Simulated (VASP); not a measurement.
# WS2 (Tungstenite) with PBE + D3(BJ): from relaxation to properties, part 7 of 9

How well does PBE + D3(BJ) reproduce what experiment finds for WS2 (Tungstenite)? The cell is relaxed first, and properties follow on it. The start is a cell from a database of measured crystal structures.

VASP 6.6.1, plane waves and PAW; the level of theory is named at each step.

So far, gap on the k-mesh (eV): step 2 (relaxing cell and atoms (PBE + D3(BJ))) 1.01; step 6 (density of states (PBE + D3(BJ))) 0.973; step 8 (dielectric tensor and Born charges (PBE + D3(BJ))) 0.906; step 9 (optical spectrum (PBE + D3(BJ))) 0.973; step 10 (core-level energies (PBE + D3(BJ))) 1.01. The relaxed cell has a = 3.149, c = 12.115 Å (conventional setting).

## (11) Bands along the symmetry lines (PBE + D3(BJ) + SOC)

This step: PBE with D3(BJ), spin-orbit coupling; plane waves and PAW (W, S) (VASP 6.6.1).

The mesh alone shows little of the dispersion and can miss band extrema, so KPOINTS_OPT adds a path through the symmetry points after the self-consistent cycle. Spin-orbit coupling needs spinors and the noncollinear program, where each band holds one electron.

The input, INCAR:

```
SYSTEM = WS2
PREC = Accurate
ENCUT = 400
EDIFF = 1E-06
NELM = 100
ISMEAR = 0
SIGMA = 0.05
LREAL = .FALSE.
ALGO = Normal
GGA = PE
IVDW = 12
LNONCOLLINEAR = .TRUE.
MAGMOM = 0 0 0 0 0 0 0 0 0 0 0 0 0 0 0 0 0 0
NBANDS = 48
GGA_COMPAT = .FALSE.
LASPH = .TRUE.
LSORBIT = .TRUE.
LMAXMIX = 4
LORBIT = 11
LWAVE = .FALSE.
LCHARG = .FALSE.
KPAR = 4
```

The input, POSCAR:

```
WS2
1.0
    3.1486605179      0.0000000000      0.0000000000
   -1.5743302589      2.7268199963      0.0000000000
    0.0000000000      0.0000000000     12.1150909766
W S
2 4
Direct
    0.3333333333      0.6666666667      0.2500000000
    0.6666666667      0.3333333333      0.7500000000
    0.3333333333      0.6666666667      0.6200982082
    0.6666666667      0.3333333333      0.1200982082
    0.3333333333      0.6666666667      0.8799017918
    0.6666666667      0.3333333333      0.3799017918
```

The input, KPOINTS:

```
Automatic mesh
0
Gamma
6 6 2
0 0 0
```

The input, KPOINTS_OPT:

```
Line mode
16
Line-mode
Reciprocal
  0.00000000   0.00000000   0.00000000 GAMMA
  0.50000000   0.00000000   0.00000000 M

  0.50000000   0.00000000   0.00000000 M
  0.33333333   0.33333333   0.00000000 K

  0.33333333   0.33333333   0.00000000 K
  0.00000000   0.00000000   0.00000000 GAMMA

  0.00000000   0.00000000   0.00000000 GAMMA
  0.00000000   0.00000000   0.50000000 A

  0.00000000   0.00000000   0.50000000 A
  0.50000000   0.00000000   0.50000000 L

  0.50000000   0.00000000   0.50000000 L
  0.33333333   0.33333333   0.50000000 H

  0.33333333   0.33333333   0.50000000 H
  0.00000000   0.00000000   0.50000000 A

  0.50000000   0.00000000   0.50000000 L
  0.50000000   0.00000000   0.00000000 M

  0.33333333   0.33333333   0.00000000 K
  0.33333333   0.33333333   0.50000000 H
```

The projector-augmented-wave data sets are W and S (PBE family, release 64).

Started as:

```console
mpirun -np 4 vasp_ncl
```

What it wrote:

```text
[... set-up lines as in an earlier step ...]
 entering main loop
       N       E                     dE             d eps       ncg     rms          rms(c)
DAV:   1     0.162954977775E+03    0.16295E+03   -0.13919E+04  1344   0.108E+03
DAV:   2    -0.357402428131E+02   -0.19870E+03   -0.19012E+03  1776   0.262E+02
DAV:   3    -0.499183750475E+02   -0.14178E+02   -0.14008E+02  1720   0.704E+01
DAV:   4    -0.503332612519E+02   -0.41489E+00   -0.41284E+00  1912   0.128E+01
DAV:   5    -0.503415177816E+02   -0.82565E-02   -0.82431E-02  1760   0.172E+00    0.407E+01
DAV:   6    -0.480005699401E+02    0.23409E+01   -0.10273E+01  1896   0.162E+01    0.187E+01
DAV:   7    -0.477137889377E+02    0.28678E+00   -0.32500E+00  1736   0.107E+01    0.930E+00
DAV:   8    -0.476017466854E+02    0.11204E+00   -0.43620E-01  1792   0.413E+00    0.169E+00
DAV:   9    -0.475947816240E+02    0.69651E-02   -0.73169E-02  1744   0.149E+00    0.761E-01
DAV:  10    -0.475931130065E+02    0.16686E-02   -0.10259E-02  1816   0.601E-01    0.350E-01
DAV:  11    -0.475926843257E+02    0.42868E-03   -0.36027E-03  1800   0.303E-01    0.242E-01
DAV:  12    -0.475926733051E+02    0.11021E-04   -0.60325E-04  1856   0.145E-01    0.996E-02
DAV:  13    -0.475926952487E+02   -0.21944E-04   -0.81398E-05  1664   0.581E-02    0.789E-02
DAV:  14    -0.475926993786E+02   -0.41300E-05   -0.83567E-06  1904   0.150E-02    0.505E-02
DAV:  15    -0.475926995675E+02   -0.18881E-06   -0.42820E-06  1536   0.103E-02
   1 F= -.50218863E+02 E0= -.50218863E+02  d E =-.433590E-11  mag=     0.0000     0.0000     0.0000
 Start KPOINTS_OPT (optional k-point list driver)
k-point batch [1-14\144]
       N       E                     dE             ncg
DAV:   1     0.343811825924E+04   -0.26525E+04     1344
DAV:   2     0.594215525024E+03   -0.28439E+04     1752
DAV:   3     0.370149038456E+03   -0.22407E+03     1728
DAV:   4     0.362111874668E+03   -0.80372E+01     1960
DAV:   5     0.361920316318E+03   -0.19156E+00     1784
DAV:   6     0.361912188385E+03   -0.81279E-02     2032
DAV:   7     0.361911983990E+03   -0.20439E-03     1776
DAV:   8     0.361911974725E+03   -0.92644E-05     1752
DAV:   9     0.361911974252E+03   -0.47318E-06     1280
[...]
k-point batch [141-144\144]
       N       E                     dE             ncg
DAV:   1     0.141335535394E+05   -0.44690E+04      384
DAV:   2     0.134141175061E+05   -0.71944E+03      496
DAV:   3     0.133643998445E+05   -0.49718E+02      504
DAV:   4     0.133633061549E+05   -0.10937E+01      488
DAV:   5     0.133632749726E+05   -0.31182E-01      472
DAV:   6     0.133632733961E+05   -0.15766E-02      512
DAV:   7     0.133632733700E+05   -0.26054E-04      456
DAV:   8     0.133632733687E+05   -0.12807E-05      416
DAV:   9     0.133632733687E+05   -0.78953E-07      320
```

Elapsed: 2.8 min, on 4 MPI ranks of Intel Xeon 6975P-C (Granite Rapids), shared host; peak memory 1.8 GiB.

OUTCAR, selected parts (step 11):

```text
   k-points           NKPTS =     14   k-points in BZ     NKDIM =     14   number of bands    NBANDS=     48

   NELECT =      36.0000    total number of electrons

 E-fermi :   6.9007

 k-point     1 :       0.0000    0.0000    0.0000
  band No.  band energies     occupation
    ...
     32       5.2805      1.00000
     33       5.4108      1.00000
     34       5.4108      1.00000
     35       6.6867      1.00000
     36       6.6867      1.00000
     37       8.8279      0.00000
     38       8.8279      0.00000
     39       8.8728      0.00000
     40       8.8729      0.00000
     41       8.9001      0.00000
    ...

 Edisp (eV)   -2.62616

  Total      -0.03833    -0.03833     0.01601    -0.00000    -0.00000    -0.00000
  in kB      -0.59036    -0.59036     0.24664    -0.00000    -0.00000    -0.00000
  external pressure =       -0.31 kB  Pullay stress =        0.00 kB

 POSITION                                       TOTAL-FORCE (eV/Angst)
 -----------------------------------------------------------------------------------
     -0.00000      1.81788      3.02877        -0.000000     -0.000000      0.000000
      1.57433      0.90894      9.08632        -0.000000     -0.000000      0.000000
     -0.00000      1.81788      7.51255        -0.000000      0.000000     -0.001863
      1.57433      0.90894      1.45500         0.000000     -0.000000     -0.001863
     -0.00000      1.81788     10.66009        -0.000000      0.000000      0.001863
      1.57433      0.90894      4.60254        -0.000000     -0.000000      0.001863
 -----------------------------------------------------------------------------------
    total drift:                               -0.000000      0.000000     -0.000000

  FREE ENERGIE OF THE ION-ELECTRON SYSTEM (eV)
  ---------------------------------------------------
  free  energy   TOTEN  =       -50.2188625240 eV

  energy  without entropy=      -50.2188625240  energy(sigma->0) =      -50.21886252

 Spin-Orbit-Coupling matrix elements
 Ion:    1  E_soc:     -0.3188564
 Ion:    2  E_soc:     -0.3188564
 Ion:    3  E_soc:     -0.0030869
 Ion:    4  E_soc:     -0.0030869
 Ion:    5  E_soc:     -0.0030869
 Ion:    6  E_soc:     -0.0030869

 magnetization (x)
# of ion       s       p       d       tot
------------------------------------------
    1       -0.000   0.000  -0.000  -0.000
    2        0.000   0.000  -0.000  -0.000
    3        0.000   0.000   0.000   0.000
    4       -0.000  -0.000   0.000  -0.000
    5       -0.000  -0.000   0.000  -0.000
    6       -0.000   0.000   0.000   0.000
--------------------------------------------------
tot         -0.000  -0.000  -0.000  -0.000

 magnetization (y)
# of ion       s       p       d       tot
------------------------------------------
    1       -0.000   0.000   0.000   0.000
    2        0.000  -0.000   0.000  -0.000
    3        0.000   0.000   0.000   0.000
    4        0.000   0.000   0.000   0.000
    5        0.000   0.000   0.000   0.000
    6        0.000   0.000   0.000   0.000
--------------------------------------------------
tot          0.000   0.000   0.000   0.000

 magnetization (z)
# of ion       s       p       d       tot
------------------------------------------
    1        0.000   0.000   0.000   0.000
    2        0.000   0.000   0.000   0.000
    3        0.000   0.000   0.000   0.000
    4        0.000   0.000   0.000   0.000
    5        0.000   0.000   0.000   0.000
    6        0.000   0.000   0.000   0.000
--------------------------------------------------
tot          0.000   0.000   0.000   0.000

[... 7 parts as in an earlier step ...]

[... 9 further parts left out ...]
```

Numbers from this step:

* SCF cycles: 15
* bands: 48
* irreducible k-points: 14
* free energy (TOTEN): -50.2189 eV
* Fermi energy: 6.901 eV
* pressure: -0.03114 GPa
* least gap on mesh and path: 0.8548 eV
* least direct gap on mesh and path: 1.645 eV
* conduction bottom at k: 0.1778, 0.1778, 0
* least direct gap at k: 0.3333, 0.3333, 0

On-site spin-orbit energy by atom:

```csv
atom,on-site spin-orbit energy (eV)
W1,-0.319
W2,-0.319
S3,-0.003
S4,-0.003
S5,-0.003
S6,-0.003
```

The electronic bands at the labelled points (eV, zero at the valence-band top; v1 is the highest filled band, c1 the lowest empty one):

| point | v4 | v3 | v2 | v1 | c1 | c2 | c3 | c4 |
| --- | --- | --- | --- | --- | --- | --- | --- | --- |
| Γ | -1.28 | -1.28 | 0.00 | 0.00 | 2.14 | 2.15 | 2.19 | 2.20 |
| 0.53 of the way | -1.80 | -1.80 | -1.59 | -1.59 | 1.28 | 1.28 | 1.78 | 1.78 |
| M | -1.63 | -1.63 | -1.54 | -1.54 | 2.16 | 2.16 | 2.20 | 2.20 |
| 0.47 of the way | -1.38 | -1.38 | -0.94 | -0.94 | 1.85 | 1.85 | 2.10 | 2.10 |
| K | -0.92 | -0.92 | -0.44 | -0.44 | 1.21 | 1.21 | 1.26 | 1.26 |
| 0.53 of the way | -1.63 | -1.63 | -1.44 | -1.44 | 0.90 | 0.90 | 1.79 | 1.79 |
| Γ | -1.28 | -1.28 | 0.00 | 0.00 | 2.14 | 2.14 | 2.19 | 2.19 |
| 0.47 of the way | -0.76 | -0.76 | -0.06 | -0.06 | 2.16 | 2.16 | 2.19 | 2.19 |
| A | -0.30 | -0.30 | -0.30 | -0.30 | 2.19 | 2.19 | 2.19 | 2.19 |
| 0.47 of the way | -1.44 | -1.44 | -1.44 | -1.44 | 1.64 | 1.64 | 1.64 | 1.64 |
| L | -1.60 | -1.60 | -1.60 | -1.60 | 2.19 | 2.19 | 2.19 | 2.19 |
| 0.53 of the way | -1.25 | -1.25 | -0.93 | -0.93 | 1.79 | 1.79 | 1.97 | 1.97 |
| H | -0.90 | -0.90 | -0.49 | -0.49 | 1.23 | 1.23 | 1.26 | 1.26 |
| 0.47 of the way | -1.69 | -1.69 | -1.45 | -1.45 | 1.16 | 1.16 | 1.45 | 1.45 |
| A | -0.30 | -0.30 | -0.30 | -0.30 | 2.19 | 2.19 | 2.19 | 2.19 |
| jump to L | -1.60 | -1.60 | -1.60 | -1.60 | 2.19 | 2.19 | 2.19 | 2.19 |
| 0.53 of the way | -1.63 | -1.63 | -1.56 | -1.56 | 2.17 | 2.17 | 2.20 | 2.20 |
| M | -1.63 | -1.63 | -1.54 | -1.54 | 2.16 | 2.16 | 2.20 | 2.20 |
| jump to K | -0.92 | -0.92 | -0.44 | -0.44 | 1.21 | 1.21 | 1.26 | 1.26 |
| 0.47 of the way | -0.91 | -0.91 | -0.46 | -0.46 | 1.22 | 1.22 | 1.26 | 1.26 |
| H | -0.90 | -0.90 | -0.49 | -0.49 | 1.23 | 1.23 | 1.26 | 1.26 |

Of the projections kept (W, S), the largest for each band there; the rest of the weight can lie on other orbitals:

| point | v4 | v3 | v2 | v1 | c1 | c2 | c3 | c4 |
| --- | --- | --- | --- | --- | --- | --- | --- | --- |
| Γ | W 0.84 | W 0.84 | W 0.71 | W 0.71 | S 0.59 | S 0.58 | W 0.54 | W 0.53 |
| M | S 0.60 | S 0.60 | W 0.72 | W 0.72 | W 0.96 | W 0.96 | W 0.95 | W 0.95 |
| K | W 0.84 | W 0.84 | W 0.81 | W 0.81 | W 0.94 | W 0.94 | W 0.95 | W 0.95 |
| Γ | W 0.84 | W 0.84 | W 0.71 | W 0.71 | S 0.59 | S 0.59 | W 0.54 | W 0.54 |
| A | W 0.66 | W 0.66 | W 0.66 | W 0.66 | W 0.53 | W 0.53 | W 0.53 | W 0.53 |
| L | W 0.62 | W 0.62 | W 0.62 | W 0.62 | W 0.96 | W 0.96 | W 0.96 | W 0.96 |

The gap moves by -0.04 eV against PBE with D3(BJ), which ran on another mesh.

The path shows an indirect gap of 0.85 eV (valence top at Γ, conduction bottom between K and Γ). The least direct gap is 1.65 eV.

## (12) Starting orbitals for the hybrid

This step: PBE; plane waves and PAW (W, S) (VASP 6.6.1).

A hybrid converges badly from random orbitals, so a cheap semilocal run writes a WAVECAR on the same mesh first.

The input, INCAR:

```
SYSTEM = WS2
PREC = Accurate
ENCUT = 400
EDIFF = 1E-05
NELM = 100
ISMEAR = 0
SIGMA = 0.05
LREAL = .FALSE.
ALGO = Normal
GGA = PE
NBANDS = 24
LASPH = .TRUE.
LORBIT = 11
LWAVE = .TRUE.
LCHARG = .FALSE.
KPAR = 4
```

POSCAR is that of step 11.

The input, KPOINTS:

```
Automatic mesh
0
Gamma
5 5 2
0 0 0
```

Started as:

```console
mpirun -np 4 vasp_std
```

What it wrote:

```text
[... set-up lines as in an earlier step ...]
 entering main loop
       N       E                     dE             d eps       ncg     rms          rms(c)
DAV:   1     0.166672607442E+03    0.16667E+03   -0.14026E+04   480   0.108E+03
DAV:   2    -0.377410527833E+02   -0.20441E+03   -0.19772E+03   688   0.258E+02
DAV:   3    -0.498106745625E+02   -0.12070E+02   -0.11994E+02   640   0.639E+01
DAV:   4    -0.500742578260E+02   -0.26358E+00   -0.26303E+00   640   0.105E+01
DAV:   5    -0.500805415862E+02   -0.62838E-02   -0.62801E-02   672   0.147E+00    0.404E+01
DAV:   6    -0.476973634162E+02    0.23832E+01   -0.10948E+01   696   0.163E+01    0.184E+01
DAV:   7    -0.474149866096E+02    0.28238E+00   -0.35383E+00   648   0.106E+01    0.919E+00
DAV:   8    -0.472832240115E+02    0.13176E+00   -0.48724E-01   672   0.439E+00    0.135E+00
DAV:   9    -0.472788438795E+02    0.43801E-02   -0.65499E-02   648   0.141E+00    0.581E-01
DAV:  10    -0.472771401748E+02    0.17037E-02   -0.15639E-02   680   0.704E-01    0.327E-01
DAV:  11    -0.472771008866E+02    0.39288E-04   -0.16050E-03   688   0.241E-01    0.111E-01
DAV:  12    -0.472771290744E+02   -0.28188E-04   -0.34433E-04   656   0.114E-01    0.552E-02
DAV:  13    -0.472771354178E+02   -0.63435E-05   -0.18679E-05   496   0.271E-02
   1 F= -.47277135E+02 E0= -.47277135E+02  d E =-.241066E-13
 writing wavefunctions
```

Elapsed: 6.4 s, on 4 MPI ranks; peak memory 0.77 GiB.

OUTCAR, selected parts (step 12):

```text
   k-points           NKPTS =     10   k-points in BZ     NKDIM =     10   number of bands    NBANDS=     24

   NELECT =      36.0000    total number of electrons

 E-fermi :   6.9197

 k-point     1 :       0.0000    0.0000    0.0000
  band No.  band energies     occupation
    ...
     14       4.4890      2.00000
     15       4.4890      2.00000
     16       5.2925      2.00000
     17       5.3725      2.00000
     18       6.6754      2.00000
     19       8.9635      0.00000
     20       8.9664      0.00000
     21       8.9783      0.00000
     22       8.9787      0.00000
     23       8.9796      0.00000
    ...

  Total        2.7167285      2.7167285      2.8328537      0.0000000      0.0000000      0.0000000
  in kB       41.8454113     41.8454113     43.6340718      0.0000000      0.0000000      0.0000000
  external PRESSURE =      42.4416315 kB  Pullay stress =       0.0000000 kB

 POSITION                                       TOTAL-FORCE (eV/Angst)
 -----------------------------------------------------------------------------------
     -0.00000      1.81788      3.02877         0.000000     -0.000000     -0.000000
      1.57433      0.90894      9.08632         0.000000      0.000000     -0.000000
     -0.00000      1.81788      7.51255         0.000000      0.000000      0.012265
      1.57433      0.90894      1.45500        -0.000000     -0.000000      0.012265
     -0.00000      1.81788     10.66009         0.000000      0.000000     -0.012265
      1.57433      0.90894      4.60254        -0.000000     -0.000000     -0.012265
 -----------------------------------------------------------------------------------
    total drift:                               -0.000000      0.000000     -0.000000

  FREE ENERGIE OF THE ION-ELECTRON SYSTEM (eV)
  ---------------------------------------------------
  free  energy   TOTEN  =       -47.2771354178 eV

  energy  without entropy=      -47.2771354178  energy(sigma->0) =      -47.27713542

[... 7 parts as in an earlier step ...]

[... 9 further parts left out ...]
```

At this level the cell is under a pressure of 4.2 GPa, so at these settings it is away from equilibrium.

A gap read on the k-mesh alone can miss the band edges.

This step gave:

- SCF cycles: 13
- bands: 24
- irreducible k-points: 10
- free energy (TOTEN): -47.28 eV
- Fermi energy: 6.920 eV
- pressure: 4.244 GPa
- conduction bottom at k: 0.2, 0.2, 0
- least direct gap at k: 0, 0, 0
- gap on the k-mesh: 0.9726 eV
- least direct gap on the k-mesh: 2.288 eV

(Part 7 of 9 ends here.)

[Lines on the potential files, build, host, timing and source positions are cut from VASP's logs without a mark.]

[Logs are printed without paths, hosts, clocks, repeated set-up lines and the standing remarks that a program may print on its own settings, such as how far it seeks lower states.]

[Hosts, paths, dates, database ids (printed as entryN), source tags and the programs' standing remarks are cut or masked in the printed files.]

[A measured line is paired with the nearest computed mode of its activity, which favours agreement.]

[In band tables of VASP the shares of atoms and orbitals are scaled to a sum of 1 inside the atoms' spheres.]
